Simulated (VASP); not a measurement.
# LiCe3 (Pm-3m) in VASP: equation of state, part 2 of 2

VASP 6.6.1. The steps go on from the part before.

**3. Equation of state, PBE, collinear spin, ferromagnetic start, 25.52 Å³/atom (volume scaled by 0.96)**

INCAR reads:

```
SYSTEM = LiCe3
  PREC = Accurate
  ENCUT = 520
  EDIFF = 1E-7
  ISMEAR = -1
  SIGMA = 0.05
  LREAL = .FALSE.
  LASPH = .TRUE.
  NELM = 150
  ALGO = Normal
  ISIF = 2
  LWAVE = .FALSE.
  LCHARG = .FALSE.
  ISPIN = 2
  MAGMOM = 1 1 1 0
  LORBIT = 11
  LMAXMIX = 6
  GGA = PE
  NBANDS = 32
```

KPOINTS reads:

```
regular mesh
0
G
  6 6 6
  0 0 0
```

POSCAR reads:

```
LiCe3
1.0
    4.6738368802      0.0000000000      0.0000000000
    0.0000000000      4.6738368802      0.0000000000
    0.0000000000      0.0000000000      4.6738368802
Ce Li
3 1
Direct
    0.5000000000      0.0000000000      0.5000000000
    0.0000000000      0.5000000000      0.5000000000
    0.5000000000      0.5000000000      0.0000000000
    0.0000000000      0.0000000000      0.0000000000
```

Potentials or basis: VASP PAW PBE potentials, release 64 (Ce, Li_sv).

The run is started by

```bash
$ cat potpaw_PBE.64/Ce/POTCAR potpaw_PBE.64/Li_sv/POTCAR > POTCAR
$ mpirun -np 1 vasp_std > vasp.out
```

Run time: 3.4 min. Hardware: 1 thread of Intel Xeon Platinum 8488C (Sapphire Rapids), shared host; peak memory 0.3 GiB.

Results (log left out):

- Free energy: -18.6617 eV
- Band gap on the k mesh: none (metal or under the smearing width)
- Net moment: 2.15 μB per cell
- Site moments: Ce +0.61; Li -0.00 μB
- Valence electrons inside the program's atomic spheres: Ce 9.85; Li 2.11

Caveat: the cutoff is under 1.25 times the usual one of these potentials, so pressure, stress and relaxed cells hold a basis-set (Pulay) error; the magnetic or orbital state may not be the lowest; spin-orbit coupling is left out, which moves the levels of the heavy elements; without U or exact exchange the f levels are misplaced, which can close gaps and shift moments and volumes.

**4. Equation of state, PBE, collinear spin, ferromagnetic start, 26.06 Å³/atom (volume scaled by 0.98)**

INCAR reads:

```
SYSTEM = LiCe3
PREC = Accurate
ENCUT = 520
EDIFF = 1E-7
ISMEAR = -1
SIGMA = 0.05
LREAL = .FALSE.
LASPH = .TRUE.
NELM = 150
ALGO = Normal
ISIF = 2
LWAVE = .FALSE.
LCHARG = .FALSE.
ISPIN = 2
MAGMOM = 1 1 1 0
LORBIT = 11
LMAXMIX = 6
GGA = PE
NBANDS = 32
```

KPOINTS reads:

```
Automatic mesh
0
G
  6 6 6
  0 0 0
```

POSCAR reads:

```
LiCe3
1.0
    4.7060712567      0.0000000000      0.0000000000
    0.0000000000      4.7060712567      0.0000000000
    0.0000000000      0.0000000000      4.7060712567
Ce Li
3 1
Direct
    0.5000000000      0.0000000000      0.5000000000
    0.0000000000      0.5000000000      0.5000000000
    0.5000000000      0.5000000000      0.0000000000
    0.0000000000      0.0000000000      0.0000000000
```

The run is started by

```bash
$ cat potpaw_PBE.64/Ce/POTCAR potpaw_PBE.64/Li_sv/POTCAR > POTCAR
$ mpirun -np 1 vasp_std > vasp.out
```

Run time: 3.8 min. Hardware: 1 thread of Intel Xeon Platinum 8488C (Sapphire Rapids), shared host; peak memory 0.31 GiB.

The run converged. Its results:

```yaml
Free_energy: -18.6721 eV
Band_gap_on_the_k_mesh: none (metal or under the smearing width)
Net_moment: 2.35 μB per cell
Site_moments: Ce +0.67; Li -0.00 μB
Valence_electrons_inside_the_program's_atomic_spheres: Ce 9.83; Li 2.11
```

Caveat: the cutoff is under 1.25 times the usual one of these potentials, so pressure, stress and relaxed cells hold a basis-set (Pulay) error; the magnetic or orbital state may not be the lowest; spin-orbit coupling is left out, which moves the levels of the heavy elements; without U or exact exchange the f levels are misplaced, which can close gaps and shift moments and volumes.

**5. Equation of state, PBE, collinear spin, ferromagnetic start, 27.12 Å³/atom (volume scaled by 1.02)**

INCAR reads:

```
SYSTEM = LiCe3
  PREC = Accurate
  ENCUT = 520
  EDIFF = 1E-7
  ISMEAR = -1
  SIGMA = 0.05
  LREAL = .False.
  LASPH = .True.
  NELM = 100
  ALGO = Normal
  ISIF = 2
  LWAVE = .False.
  LCHARG = .False.
  ISPIN = 2
  MAGMOM = 1 1 1 0
  LORBIT = 11
  LMAXMIX = 6
  GGA = PE
  NBANDS = 32
```

KPOINTS reads:

```
regular mesh
0
Gamma
  6 6 6
  0 0 0
```

POSCAR reads:

```
LiCe3
1.0
    4.7692475369      0.0000000000      0.0000000000
    0.0000000000      4.7692475369      0.0000000000
    0.0000000000      0.0000000000      4.7692475369
Ce Li
3 1
Direct
    0.5000000000      0.0000000000      0.5000000000
    0.0000000000      0.5000000000      0.5000000000
    0.5000000000      0.5000000000      0.0000000000
    0.0000000000      0.0000000000      0.0000000000
```

The run is started by

```bash
$ cat potpaw_PBE.64/Ce/POTCAR potpaw_PBE.64/Li_sv/POTCAR > POTCAR
$ mpirun -np 1 vasp_std > vasp.out
```

Run time: 4.1 min. Hardware: 1 thread of Intel Xeon Platinum 8488C (Sapphire Rapids), shared host; peak memory 0.29 GiB.

It converged, with:

| Quantity | Value |
| --- | --- |
| Free energy | -18.6752 eV |
| Band gap on the k mesh | none (metal or under the smearing width) |
| Net moment | 2.77 μB per cell |
| Site moments | Ce +0.77; Li -0.00 μB |
| Valence electrons inside the program's atomic spheres | Ce 9.79; Li 2.10 |

Caveat: the cutoff is under 1.25 times the usual one of these potentials, so pressure, stress and relaxed cells hold a basis-set (Pulay) error; the magnetic or orbital state may not be the lowest; spin-orbit coupling is left out, which moves the levels of the heavy elements; without U or exact exchange the f levels are misplaced, which can close gaps and shift moments and volumes.

**6. Equation of state, PBE, collinear spin, ferromagnetic start, 27.65 Å³/atom (volume scaled by 1.04)**

INCAR reads:

```
SYSTEM = LiCe3
ALGO = Normal
EDIFF = 1E-7
ENCUT = 520
GGA = PE
ISIF = 2
ISMEAR = -1
ISPIN = 2
LASPH = .True.
LCHARG = .False.
LMAXMIX = 6
LORBIT = 11
LREAL = .False.
LWAVE = .False.
MAGMOM = 1 1 1 0
NBANDS = 32
NELM = 120
PREC = Accurate
SIGMA = 0.05
```

KPOINTS reads:

```
k-points
0
Gamma
  6 6 6
  0 0 0
```

POSCAR reads:

```
LiCe3
1.0
    4.8002175446      0.0000000000      0.0000000000
    0.0000000000      4.8002175446      0.0000000000
    0.0000000000      0.0000000000      4.8002175446
Ce Li
3 1
Direct
    0.5000000000      0.0000000000      0.5000000000
    0.0000000000      0.5000000000      0.5000000000
    0.5000000000      0.5000000000      0.0000000000
    0.0000000000      0.0000000000      0.0000000000
```

Potentials or basis: VASP PAW PBE potentials, release 64 (Ce, Li_sv).

The run is started by

```bash
$ cat potpaw_PBE.64/Ce/POTCAR potpaw_PBE.64/Li_sv/POTCAR > POTCAR
$ mpirun -np 1 vasp_std > vasp.out
```

Run time: 5.6 min. Hardware: 1 thread of Intel Xeon Platinum 8488C (Sapphire Rapids), shared host; peak memory 0.3 GiB.

It converged, with:

```yaml
Free_energy: -18.6691 eV
Band_gap_on_the_k_mesh: none (metal or under the smearing width)
Net_moment: 2.98 μB per cell
Site_moments: Ce +0.82; Li -0.00 μB
Valence_electrons_inside_the_program's_atomic_spheres: Ce 9.77; Li 2.10
```

Caveat: the cutoff is under 1.25 times the usual one of these potentials, so pressure, stress and relaxed cells hold a basis-set (Pulay) error; the magnetic or orbital state may not be the lowest; spin-orbit coupling is left out, which moves the levels of the heavy elements; without U or exact exchange the f levels are misplaced, which can close gaps and shift moments and volumes.

**7. Equation of state, PBE, collinear spin, ferromagnetic start, 28.18 Å³/atom (volume scaled by 1.06)**

INCAR reads:

```
SYSTEM = LiCe3
PREC = Accurate
ENCUT = 520
EDIFF = 1E-7
ISMEAR = -1
SIGMA = 0.05
LREAL = .False.
LASPH = .True.
NELM = 150
ALGO = Normal
ISIF = 2
LWAVE = .False.
LCHARG = .False.
ISPIN = 2
MAGMOM = 1 1 1 0
LORBIT = 11
LMAXMIX = 6
GGA = PE
NBANDS = 32
```

KPOINTS reads:

```
Automatic mesh
0
Gamma
  6 6 6
  0 0 0
```

POSCAR reads:

```
LiCe3
1.0
    4.8307930030      0.0000000000      0.0000000000
    0.0000000000      4.8307930030      0.0000000000
    0.0000000000      0.0000000000      4.8307930030
Ce Li
3 1
Direct
    0.5000000000      0.0000000000      0.5000000000
    0.0000000000      0.5000000000      0.5000000000
    0.5000000000      0.5000000000      0.0000000000
    0.0000000000      0.0000000000      0.0000000000
```

The run is started by

```bash
$ cat potpaw_PBE.64/Ce/POTCAR potpaw_PBE.64/Li_sv/POTCAR > POTCAR
$ mpirun -np 1 vasp_std > vasp.out
```

Run time: 5.5 min. Hardware: 1 thread of Intel Xeon Platinum 8488C (Sapphire Rapids), shared host; peak memory 0.3 GiB.

The run converged. Its results:

```
Free energy                                           : -18.6583 eV
Band gap on the k mesh                                : none (metal or under the smearing width)
Net moment                                            : 3.18 μB per cell
Site moments                                          : Ce +0.87; Li -0.00 μB
Valence electrons inside the program's atomic spheres : Ce 9.76; Li 2.10
```

Caveat: the cutoff is under 1.25 times the usual one of these potentials, so pressure, stress and relaxed cells hold a basis-set (Pulay) error; the magnetic or orbital state may not be the lowest; spin-orbit coupling is left out, which moves the levels of the heavy elements; without U or exact exchange the f levels are misplaced, which can close gaps and shift moments and volumes.

**8. Equation of state, PBE, collinear spin, ferromagnetic start**

Potentials or basis: VASP PAW PBE potentials, release 64 (Ce, Li_sv).

This step only gathers the single runs of the series.

Results:

- Equilibrium volume: 26.74 Å³/atom
- Bulk modulus: 20 GPa
- Pressure derivative of the bulk modulus: 3.5

Energy against volume, from the lowest point:
```
volume (Å³/atom)  energy (meV/atom)
          24.993               7.87
          25.525               3.66
          26.056               1.07
          26.588               0.00
          27.120               0.29
          27.652               1.81
          28.184               4.50
```

Caveat: the cutoff is under 1.25 times the usual one of these potentials, so pressure, stress and relaxed cells hold a basis-set (Pulay) error; the magnetic or orbital state may not be the lowest; spin-orbit coupling is left out, which moves the levels of the heavy elements; without U or exact exchange the f levels are misplaced, which can close gaps and shift moments and volumes. The state reached can hang on the start; a lower one may exist.
